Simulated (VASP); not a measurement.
# CO2 on the (1 0 0) face of TiN, part 3 of 5

Aim: how strongly CO2 binds to the (1 0 0) face of TiN, and how it shifts the vacuum level. The molecule starts over a hollow site, donor.

VASP 6.6.1, plane waves and PAW; the level of theory is named at each step.

So far. Step 2 (The free molecule): The run ended after 12 ionic steps, 0.280 eV below its first step, once the forces on the free atoms met EDIFFG = -0.03. Step 2 (The free molecule): Energy at zero smearing: -22.32819 eV.

The database entry behind the starting cell is an old determination (1939), so it need not match the best structure at ambient conditions.

**4. Going on with the relaxation**

Level of this step: RPBE with D3, no spin polarisation; plane waves and PAW (Ti, N, O, C) (VASP).

The relaxation goes on from its last finished geometry.

INCAR

```
SYSTEM = Ti16CN16O2
PREC = Normal
ENCUT = 400
EDIFF = 1E-05
NELM = 120
ISMEAR = 0
SIGMA = 0.05
LREAL = Auto
ALGO = Fast
GGA = RP
IVDW = 11
LORBIT = 11
LWAVE = .FALSE.
LCHARG = .FALSE.
IBRION = 2
NSW = 70
ISIF = 2
EDIFFG = -0.05
POTIM = 0.25
MAXMIX = 40
IDIPOL = 3
LDIPOL = .TRUE.
DIPOL = 0.5 0.5 0.432
ISYM = 0
```

POSCAR

```
Ti16CN16O2
1.0
    6.0019223587      0.0000000000      0.0000000000
    0.0000000000      6.0019223587      0.0000000000
    0.0000000000      0.0000000000     26.8410000000
Ti N O C
16 16 2 1
Selective dynamics
Direct
    0.2500000000      0.2500000000      0.2920904600  F F F
    0.2500000000      0.7500000000      0.2920904600  F F F
    0.7500000000      0.2500000000      0.2920904600  F F F
    0.7500000000      0.7500000000      0.2920904600  F F F
    0.5000000000      0.5000000000      0.3711486200  F F F
    0.5000000000      0.0000000000      0.3711486200  F F F
    0.0000000000      0.5000000000      0.3711486200  F F F
    0.0000000000      0.0000000000      0.3711486200  F F F
    0.7499954504      0.7500519868      0.4485051289  T T T
    0.7499961863      0.2499442856      0.4485079829  T T T
    0.2500039851      0.7507913166      0.4490494830  T T T
    0.2500032534      0.2492056100      0.4490467819  T T T
    0.0005352152      0.9999997909      0.5243554514  T T T
    0.0007064575      0.4999951073      0.5244423699  T T T
    0.4994791380      0.0000659391      0.5243518673  T T T
    0.4992943187      0.4999941472      0.5244430361  T T T
    0.5000000000      0.5000000000      0.2920904600  F F F
    0.5000000000      0.0000000000      0.2920904600  F F F
    0.0000000000      0.5000000000      0.2920904600  F F F
    0.0000000000      0.0000000000      0.2920904600  F F F
    0.7500000000      0.7500000000      0.3711486200  F F F
    0.7500000000      0.2500000000      0.3711486200  F F F
    0.2500000000      0.7500000000      0.3711486200  F F F
    0.2500000000      0.2500000000      0.3711486200  F F F
    0.0003435568      0.0000003668      0.4502070069  T T T
    0.9999825581      0.4999956376      0.4502563291  T T T
    0.4996550970      0.0000002862      0.4502129923  T T T
    0.5000162714      0.4999961124      0.4502541110  T T T
    0.2499973027      0.2499015141      0.5315723904  T T T
    0.2499974329      0.7500924780      0.5315744105  T T T
    0.7500007505      0.2508303157      0.5300410560  T T T
    0.7500008652      0.7491617012      0.5300385239  T T T
    0.7499980684      0.0000025740      0.7178276473  T T T
    0.7499946946      0.9999935570      0.6297587888  T T T
    0.7500035284      0.9999940891      0.6738852691  T T T
```

KPOINTS

```
Automatic mesh
0
Gamma
3 3 1
0 0 0
```

The projector-augmented-wave data sets are Ti, N, O and C (PBE family, release 64).

Started as:

```console
$ export OMP_NUM_THREADS=5
$ mpirun -np 1 vasp_std
```

The log of the run:

```text
[... set-up lines as in an earlier step ...]
 entering main loop
       N       E                     dE             d eps       ncg     rms          rms(c)
DAV:   1     0.181226013709E+04    0.18123E+04   -0.51538E+04   988   0.112E+03
DAV:   2     0.203043399808E+03   -0.16092E+04   -0.15669E+04  1210   0.311E+02
DAV:   3    -0.364153132589E+03   -0.56720E+03   -0.55727E+03  1590   0.190E+02
DAV:   4    -0.403390604436E+03   -0.39237E+02   -0.38800E+02  1376   0.598E+01
DAV:   5    -0.404101868578E+03   -0.71126E+00   -0.70720E+00  1368   0.840E+00    0.940E+01
RMM:   6    -0.320951278663E+03    0.83151E+02   -0.66818E+02  1146   0.741E+01    0.263E+01
RMM:   7    -0.355458284199E+03   -0.34507E+02   -0.18707E+02  1067   0.514E+01    0.394E+01
RMM:   8    -0.316205934553E+03    0.39252E+02   -0.43632E+01  1005   0.229E+01    0.305E+01
RMM:   9    -0.315096402818E+03    0.11095E+01   -0.19257E+01  1029   0.139E+01    0.191E+01
RMM:  10    -0.314935139144E+03    0.16126E+00   -0.24505E+01  1085   0.158E+01    0.959E+00
RMM:  11    -0.312292780574E+03    0.26424E+01   -0.82547E+00  1014   0.101E+01    0.358E+00
RMM:  12    -0.312317737612E+03   -0.24957E-01   -0.28072E+00  1119   0.396E+00    0.222E+00
RMM:  13    -0.312269300040E+03    0.48438E-01   -0.62446E-01  1097   0.216E+00    0.151E+00
RMM:  14    -0.312256964453E+03    0.12336E-01   -0.34380E-01  1121   0.149E+00    0.124E+00
RMM:  15    -0.312251497432E+03    0.54670E-02   -0.14134E-01  1062   0.114E+00    0.940E-01
RMM:  16    -0.312237160236E+03    0.14337E-01   -0.44144E-02  1094   0.570E-01    0.524E-01
RMM:  17    -0.312228362265E+03    0.87980E-02   -0.39593E-02  1081   0.528E-01    0.493E-01
RMM:  18    -0.312221509170E+03    0.68531E-02   -0.32764E-02  1121   0.472E-01    0.219E-01
RMM:  19    -0.312222500096E+03   -0.99093E-03   -0.15862E-02  1155   0.249E-01    0.194E-01
RMM:  20    -0.312223881045E+03   -0.13809E-02   -0.80945E-03  1129   0.191E-01    0.157E-01
RMM:  21    -0.312225615337E+03   -0.17343E-02   -0.61192E-03  1111   0.160E-01    0.150E-01
RMM:  22    -0.312226410703E+03   -0.79537E-03   -0.39690E-03  1089   0.138E-01    0.112E-01
RMM:  23    -0.312227117195E+03   -0.70649E-03   -0.34544E-03  1158   0.112E-01    0.540E-02
RMM:  24    -0.312227689414E+03   -0.57222E-03   -0.16661E-03  1151   0.627E-02    0.424E-02
RMM:  25    -0.312228171962E+03   -0.48255E-03   -0.70507E-04   979   0.449E-02    0.379E-02
RMM:  26    -0.312228678547E+03   -0.50658E-03   -0.42465E-04   973   0.360E-02    0.389E-02
RMM:  27    -0.312228860444E+03   -0.18190E-03   -0.36169E-04   894   0.261E-02    0.240E-02
RMM:  28    -0.312229022916E+03   -0.16247E-03   -0.19189E-04   787   0.203E-02    0.202E-02
RMM:  29    -0.312229189256E+03   -0.16634E-03   -0.86085E-05   736   0.184E-02    0.193E-02
RMM:  30    -0.312229256424E+03   -0.67169E-04   -0.69629E-05   691   0.146E-02    0.121E-02
RMM:  31    -0.312229298058E+03   -0.41633E-04   -0.43812E-05   641   0.125E-02    0.918E-03
RMM:  32    -0.312229326426E+03   -0.28368E-04   -0.21238E-05   564   0.876E-03    0.715E-03
RMM:  33    -0.312229354698E+03   -0.28273E-04   -0.15000E-05   591   0.753E-03    0.674E-03
RMM:  34    -0.312229365801E+03   -0.11103E-04   -0.92424E-06   544   0.669E-03    0.367E-03
RMM:  35    -0.312229374689E+03   -0.88877E-05   -0.43159E-06   532   0.525E-03
   1 F= -.32395045E+03 E0= -.32392842E+03  d E =-.323950E+03
 curvature:   0.00 expect dE= 0.000E+00 dE for cont linesearch  0.000E+00
 trial: gam= 0.00000 g(F)=  0.697E-02 g(S)=  0.000E+00 ort = 0.000E+00 (trialstep = 0.100E+01)
 search vector abs. value=  0.697E-02
 bond charge predicted
       N       E                     dE             d eps       ncg     rms          rms(c)
DAV:   1    -0.312218974255E+03    0.10392E-01   -0.86298E-01  1026   0.189E+00    0.382E-01
RMM:   2    -0.312221215321E+03   -0.22411E-02   -0.34244E-02  1049   0.418E-01    0.348E-01
RMM:   3    -0.312220496145E+03    0.71918E-03   -0.67268E-03  1011   0.261E-01    0.130E-01
RMM:   4    -0.312220299978E+03    0.19617E-03   -0.33662E-03  1058   0.166E-01    0.941E-02
RMM:   5    -0.312220198876E+03    0.10110E-03   -0.12598E-03  1060   0.106E-01    0.798E-02
RMM:   6    -0.312220153998E+03    0.44878E-04   -0.64130E-04  1073   0.689E-02    0.432E-02
RMM:   7    -0.312220154640E+03   -0.64162E-06   -0.19197E-04  1029   0.336E-02    0.252E-02
RMM:   8    -0.312220166824E+03   -0.12185E-04   -0.73116E-05   752   0.202E-02    0.160E-02
RMM:   9    -0.312220201413E+03   -0.34589E-04   -0.40067E-05   682   0.161E-02    0.740E-03
RMM:  10    -0.312220224298E+03   -0.22885E-04   -0.21046E-05   597   0.101E-02    0.521E-03
RMM:  11    -0.312220234618E+03   -0.10320E-04   -0.11208E-05   537   0.690E-03    0.404E-03
RMM:  12    -0.312220242242E+03   -0.76242E-05   -0.59300E-06   516   0.549E-03
   2 F= -.32394184E+03 E0= -.32391988E+03  d E =0.861188E-02
[... from here on, the cycles between the ionic steps are left out ...]
   3 F= -.32395126E+03 E0= -.32392924E+03  d E =-.802920E-03
   4 F= -.32395232E+03 E0= -.32393040E+03  d E =-.106056E-02
   5 F= -.32395238E+03 E0= -.32393047E+03  d E =-.112289E-02
   6 F= -.32395337E+03 E0= -.32393153E+03  d E =-.988511E-03
   7 F= -.32395423E+03 E0= -.32393254E+03  d E =-.184827E-02
   8 F= -.32395494E+03 E0= -.32393330E+03  d E =-.714669E-03
   9 F= -.32395587E+03 E0= -.32393433E+03  d E =-.164409E-02
  10 F= -.32395601E+03 E0= -.32393447E+03  d E =-.137281E-03
  11 F= -.32395642E+03 E0= -.32393490E+03  d E =-.552502E-03
  12 F= -.32395707E+03 E0= -.32393559E+03  d E =-.120010E-02
  13 F= -.32395788E+03 E0= -.32393647E+03  d E =-.200944E-02
  14 F= -.32395780E+03 E0= -.32393653E+03  d E =-.192659E-02
  15 F= -.32395813E+03 E0= -.32393678E+03  d E =-.225850E-02
  16 F= -.32395842E+03 E0= -.32393707E+03  d E =-.284649E-03
  17 F= -.32395915E+03 E0= -.32393784E+03  d E =-.101852E-02
  18 F= -.32396045E+03 E0= -.32393921E+03  d E =-.231624E-02
  19 F= -.32396049E+03 E0= -.32393928E+03  d E =-.434173E-04
  20 F= -.32396217E+03 E0= -.32394102E+03  d E =-.172234E-02
  21 F= -.32396280E+03 E0= -.32394179E+03  d E =-.235322E-02
  22 F= -.32396298E+03 E0= -.32394193E+03  d E =-.253677E-02
  23 F= -.32396353E+03 E0= -.32394249E+03  d E =-.541722E-03
  24 F= -.32396365E+03 E0= -.32394263E+03  d E =-.661825E-03
  25 F= -.32396408E+03 E0= -.32394305E+03  d E =-.430820E-03
  26 F= -.32396505E+03 E0= -.32394403E+03  d E =-.140628E-02
  27 F= -.32396552E+03 E0= -.32394451E+03  d E =-.187278E-02
  28 F= -.32396603E+03 E0= -.32394502E+03  d E =-.509972E-03
  29 F= -.32396711E+03 E0= -.32394610E+03  d E =-.158834E-02
  30 F= -.32396843E+03 E0= -.32394740E+03  d E =-.291220E-02
  31 F= -.32396893E+03 E0= -.32394780E+03  d E =-.340787E-02
  32 F= -.32397143E+03 E0= -.32395032E+03  d E =-.250256E-02
  33 F= -.32397222E+03 E0= -.32395112E+03  d E =-.328937E-02
  34 F= -.32397408E+03 E0= -.32395305E+03  d E =-.186119E-02
  35 F= -.32397454E+03 E0= -.32395355E+03  d E =-.232086E-02
  36 F= -.32397587E+03 E0= -.32395492E+03  d E =-.132859E-02
  37 F= -.32397901E+03 E0= -.32395818E+03  d E =-.447693E-02
  38 F= -.32398152E+03 E0= -.32396082E+03  d E =-.697961E-02
  39 F= -.32398218E+03 E0= -.32396148E+03  d E =-.663554E-03
  40 F= -.32398320E+03 E0= -.32396250E+03  d E =-.168372E-02
  41 F= -.32398389E+03 E0= -.32396318E+03  d E =-.687703E-03
  42 F= -.32398440E+03 E0= -.32396368E+03  d E =-.120377E-02
  43 F= -.32398474E+03 E0= -.32396400E+03  d E =-.337754E-03
  44 F= -.32398503E+03 E0= -.32396423E+03  d E =-.627047E-03
  45 F= -.32398528E+03 E0= -.32396444E+03  d E =-.248848E-03
  46 F= -.32398578E+03 E0= -.32396486E+03  d E =-.750577E-03
  47 F= -.32398639E+03 E0= -.32396529E+03  d E =-.135572E-02
  48 F= -.32398648E+03 E0= -.32396536E+03  d E =-.950845E-04
  49 F= -.32398680E+03 E0= -.32396562E+03  d E =-.409571E-03
  50 F= -.32398704E+03 E0= -.32396575E+03  d E =-.653980E-03
  51 F= -.32398704E+03 E0= -.32396577E+03  d E =-.650821E-03
  52 F= -.32398704E+03 E0= -.32396576E+03  d E =-.649684E-03
  53 F= -.32398714E+03 E0= -.32396584E+03  d E =-.992285E-04
  54 F= -.32398739E+03 E0= -.32396603E+03  d E =-.358820E-03
  55 F= -.32398768E+03 E0= -.32396618E+03  d E =-.643546E-03
  56 F= -.32398773E+03 E0= -.32396617E+03  d E =-.693139E-03
 curvature:  -7.16 expect dE=-0.319E-02 dE for cont linesearch -0.146E-05
 trial: gam= 0.17234 g(F)=  0.445E-03 g(S)=  0.000E+00 ort =-0.569E-04 (trialstep = 0.291E+00)
 search vector abs. value=  0.896E-03
 bond charge predicted
       N       E                     dE             d eps       ncg     rms          rms(c)
DAV:   1    -0.312308932528E+03   -0.39815E-03   -0.61840E-03  1104   0.216E-01    0.323E-02
RMM:   2    -0.312308941911E+03   -0.93827E-05   -0.14915E-04   849   0.370E-02    0.214E-02
RMM:   3    -0.312308929312E+03    0.12599E-04   -0.40372E-05   656   0.164E-02    0.150E-02
RMM:   4    -0.312308931624E+03   -0.23122E-05   -0.60732E-06   555   0.882E-03
  57 F= -.32398783E+03 E0= -.32396627E+03  d E =-.102138E-03
 ZBRENT: can't locate minimum, use default step
 trial-energy change:   -0.000102  1 .order   -0.000111   -0.000127   -0.000096
 step:   1.1659(harm=  1.1800)  dis= 0.00297  next Energy=  -323.987986 (dE=-0.257E-03)
 reached required accuracy - stopping structural energy minimisation
```

Elapsed: 21 min, on 1 × NVIDIA H100 80GB HBM3, 81559 MiB with 1 MPI rank of AMD EPYC 7R13 (Zen 3), card shared with another run, shared host; peak memory 1.9 GiB.

From OUTCAR (step 4):

```text
 Found      5 irreducible k-points:

   NELECT =     160.0000    total number of electrons

 Edisp (eV)  -11.67919

 dipolmoment           0.000000      0.000000      0.118327 electrons x Angstroem

 E-fermi :   0.5877

 k-point     1 :       0.0000    0.0000    0.0000
  band No.  band energies     occupation
    ...
     79       0.3527      2.00000
     80       0.3538      2.00000
     81       0.5161      1.95705
     82       0.5162      1.95702
     83       0.5866      1.02539
     84       1.2364      0.00000
     85       1.4309      0.00000
     86       1.5109      0.00000
     87       1.5110      0.00000
     88       1.5375      0.00000
    ...

 k-point     2 :       0.3333    0.0000    0.0000
  band No.  band energies     occupation
    ...
     77       0.3166      2.00000
     78       0.4290      1.99999
     79       0.5021      1.98449
     80       0.5488      1.72865
     81       0.5873      1.00851
     82       0.6185      0.38303
     83       0.6747      0.01391
     84       0.6821      0.00760
     85       0.9408      0.00000
     86       0.9586      0.00000
    ...

 Edisp (eV)  -11.67890

  Total     -27.10267   -27.00218   -14.93262     0.00319    -0.00246    -0.00071
  in kB     -44.91001   -44.74350   -24.74384     0.00529    -0.00407    -0.00118
  external pressure =      -38.13 kB  Pullay stress =        0.00 kB

 POSITION                                       TOTAL-FORCE (eV/Angst)
 -----------------------------------------------------------------------------------
      1.50048      1.50048      7.84000         0.000309      0.014103      2.161175
      1.50048      4.50144      7.84000         0.000300     -0.014216      2.161025
      4.50144      1.50048      7.84000        -0.000352      0.005571      2.172666
      4.50144      4.50144      7.84000        -0.000317     -0.005697      2.172798
      3.00096      3.00096      9.96200         0.010458      0.000289      0.477228
      3.00096      0.00000      9.96200         0.005905      0.000133      0.514258
      0.00000      3.00096      9.96200        -0.010067      0.000245      0.477915
      0.00000      0.00000      9.96200        -0.005507      0.000219      0.515626
      4.50141      4.50215     12.04111         0.001970      0.015284      0.003532
      4.50133      1.50001     12.04108         0.002482     -0.014877      0.003407
      1.50026      4.50434     12.04722         0.005612     -0.011843     -0.028339
      1.50031      1.49773     12.04714         0.003196      0.009788     -0.028270
      6.00057      0.00023     14.07652         0.008105     -0.001915     -0.033595
      6.00138      3.00108     14.07197         0.026508      0.000022      0.004715
      3.00247      0.00022     14.07674        -0.010088     -0.001566     -0.042929
      3.00146      3.00120     14.07173        -0.029801     -0.000943      0.011771
      3.00096      3.00096      7.84000        -0.014121      0.000068     -1.377226
      3.00096      0.00000      7.84000        -0.010689      0.000087     -1.384805
      0.00000      3.00096      7.84000         0.014048      0.000044     -1.376981
      0.00000      0.00000      7.84000         0.010888     -0.000043     -1.384587
      4.50144      4.50144      9.96200         0.000008     -0.004617     -1.284240
      4.50144      1.50048      9.96200        -0.000008      0.005199     -1.284679
      1.50048      4.50144      9.96200        -0.000133     -0.003838     -1.248113
      1.50048      1.50048      9.96200        -0.000139      0.004334     -1.248555
      0.00038      0.00014     12.08410        -0.014529     -0.000603     -0.015982
      0.00062      3.00111     12.08408        -0.000787     -0.000969     -0.023890
      3.00082      0.00009     12.08354         0.008907     -0.000013     -0.005341
      3.00070      3.00109     12.08429        -0.006755     -0.000121     -0.028834
      1.50037      1.50129     14.25904         0.000648     -0.011537      0.013587
      1.50044      4.50064     14.25912        -0.000182      0.014384      0.012455
      4.50125      1.50425     14.24076         0.001789     -0.018561      0.024898
      4.50121      4.49768     14.24104         0.002354      0.021466      0.022913
      4.50149      6.00184     19.55343         0.000296     -0.000039     -0.002790
      4.50150      6.00189     17.19114         0.000239      0.000023      0.014599
      4.50153      6.00186     18.37260        -0.000549      0.000142      0.034587
 -----------------------------------------------------------------------------------
    total drift:                               -0.000717     -0.000378      0.002617

  FREE ENERGIE OF THE ION-ELECTRON SYSTEM (eV)
  ---------------------------------------------------
  free  energy   TOTEN  =      -323.9878312930 eV

  energy  without entropy=     -323.9447162251  energy(sigma->0) =     -323.96627376

 vacuum level on the upper side and lower side of the slab         3.136         2.522

 total charge
# of ion       s       p       d       tot
------------------------------------------
    1        0.439   0.737   2.635   3.812
    2        0.439   0.737   2.635   3.812
    3        0.439   0.737   2.636   3.812
    4        0.439   0.737   2.636   3.812
    5        0.474   0.861   2.805   4.141
    6        0.474   0.862   2.806   4.142
    7        0.474   0.861   2.805   4.141
    8        0.474   0.862   2.806   4.142
    9        0.475   0.861   2.826   4.162
   10        0.475   0.862   2.826   4.163
   11        0.473   0.856   2.823   4.152
   12        0.473   0.856   2.823   4.152
   13        0.468   0.783   2.698   3.949
   14        0.472   0.790   2.707   3.969
   15        0.468   0.783   2.698   3.948
   16        0.472   0.791   2.707   3.970
   17        1.275   2.381   0.000   3.656
   18        1.275   2.381   0.000   3.656
   19        1.275   2.381   0.000   3.656
   20        1.275   2.381   0.000   3.656
   21        1.272   2.436   0.000   3.708
   22        1.272   2.436   0.000   3.708
   23        1.272   2.435   0.000   3.707
   24        1.272   2.435   0.000   3.707
   25        1.274   2.452   0.000   3.726
   26        1.274   2.451   0.000   3.726
   27        1.274   2.451   0.000   3.726
   28        1.274   2.451   0.000   3.726
   29        1.275   2.363   0.000   3.638
   30        1.275   2.363   0.000   3.638
   31        1.275   2.367   0.000   3.642
   32        1.275   2.367   0.000   3.642
   33        1.636   3.536   0.000   5.172
   34        1.638   3.540   0.000   5.178
   35        0.939   1.787   0.000   2.726
--------------------------------------------------
tot         32.029  60.370  43.874 136.272

[... 6 parts as in an earlier step ...]

[... 5 further parts left out ...]
```

This run has no spin polarisation, although Ti can carry a moment. LASPH is off, so gradient terms of the non-spherical density inside the spheres are left out; for open d or f shells this can shift gaps and moments. The data set Ti keeps the semicore shell frozen, which is cheaper and a little less accurate.

The steps of the relaxation (22 of 57):

```tsv
step	energy less that of the first step (eV)	largest force (eV/Å)
1	0.0000	0.3977
4	-0.0019	0.2740
6	-0.0029	0.2123
9	-0.0054	0.4264
12	-0.0066	0.3381
14	-0.0073	0.3635
17	-0.0087	0.1177
20	-0.0117	0.0910
22	-0.0125	0.2448
25	-0.0136	0.2968
28	-0.0156	0.4624
30	-0.0180	0.4141
33	-0.0218	0.3096
36	-0.0254	0.4996
38	-0.0311	0.1283
41	-0.0334	0.1809
44	-0.0346	0.0794
46	-0.0353	0.0858
49	-0.0363	0.1214
52	-0.0366	0.1178
54	-0.0369	0.0789
57	-0.0374	0.0441
```

The atoms that moved most (Å):

```tsv
atom	dx	dy	dz	length
O34	0.000	0.000	0.288	0.288
O33	0.000	0.000	0.286	0.286
C35	0.000	0.000	0.285	0.285
N32	0.000	0.001	0.014	0.014
N31	0.000	-0.001	0.014	0.014
N29	0.000	0.001	-0.009	0.009
N30	0.000	-0.001	-0.009	0.009
Ti16	0.005	0.000	-0.005	0.007
```

The relaxed structure:

```cif
data_structure
_symmetry_space_group_name_H-M 'P 1'
_symmetry_Int_Tables_number 1
_cell_length_a 6.0019
_cell_length_b 6.0019
_cell_length_c 26.8410
_cell_angle_alpha 90.000
_cell_angle_beta 90.000
_cell_angle_gamma 90.000
_cell_volume 966.90
loop_
_atom_site_label
_atom_site_type_symbol
_atom_site_fract_x
_atom_site_fract_y
_atom_site_fract_z
_atom_site_occupancy
Ti1 Ti 0.25000 0.25000 0.29209 1
Ti2 Ti 0.25000 0.75000 0.29209 1
Ti3 Ti 0.75000 0.25000 0.29209 1
Ti4 Ti 0.75000 0.75000 0.29209 1
Ti5 Ti 0.50000 0.50000 0.37115 1
Ti6 Ti 0.50000 0.00000 0.37115 1
Ti7 Ti 0.00000 0.50000 0.37115 1
Ti8 Ti 0.00000 0.00000 0.37115 1
Ti9 Ti 0.74999 0.75012 0.44861 1
Ti10 Ti 0.74998 0.24992 0.44861 1
Ti11 Ti 0.24996 0.75048 0.44884 1
Ti12 Ti 0.24997 0.24954 0.44883 1
Ti13 Ti 0.99977 0.00004 0.52444 1
Ti14 Ti 0.99991 0.50002 0.52427 1
Ti15 Ti 0.50025 0.00004 0.52445 1
Ti16 Ti 0.50008 0.50004 0.52426 1
N17 N 0.50000 0.50000 0.29209 1
N18 N 0.50000 0.00000 0.29209 1
N19 N 0.00000 0.50000 0.29209 1
N20 N 0.00000 0.00000 0.29209 1
N21 N 0.75000 0.75000 0.37115 1
N22 N 0.75000 0.25000 0.37115 1
N23 N 0.25000 0.75000 0.37115 1
N24 N 0.25000 0.25000 0.37115 1
N25 N 0.00006 0.00002 0.45021 1
N26 N 0.00010 0.50003 0.45021 1
N27 N 0.49998 0.00001 0.45019 1
N28 N 0.49996 0.50002 0.45022 1
N29 N 0.24998 0.25013 0.53124 1
N30 N 0.24999 0.74987 0.53124 1
N31 N 0.74997 0.25063 0.53056 1
N32 N 0.74996 0.74937 0.53057 1
O33 O 0.75001 0.99999 0.72849 1
O34 O 0.75001 0.99999 0.64048 1
C35 C 0.75002 0.99999 0.68450 1
```

Numbers from this step:

```yaml
electronic_cycles: 400
electrons: 160
free_energy_toten: -323.9878 eV
energy_at_zero_smearing: -323.9663 eV
fermi_energy: 0.5877 eV
metallic: yes
dipole_moment: 0, 0, 0.1183 e·Å
```

The run ended after 57 ionic steps, 0.037 eV below its first step, once the forces on the free atoms met EDIFFG = -0.05.

VASP counts the dipole in electrons times Å, so a positive number points the physical dipole along −c.

(Continued in part 4 of 5.)

[Lines on the potential files, build, host, timing and source positions are cut from VASP's logs without a mark.]

[Logs are printed without paths, hosts, clocks, repeated set-up lines and the standing remarks that a program may print on its own settings, such as how far it seeks lower states.]

[Hosts, paths, dates, database ids (printed as entryN), source tags and the programs' standing remarks are cut or masked in the printed files.]

[Runs that stopped without an error message from VASP are left out.]

[In band tables of VASP the shares of atoms and orbitals are scaled to a sum of 1 inside the atoms' spheres.]
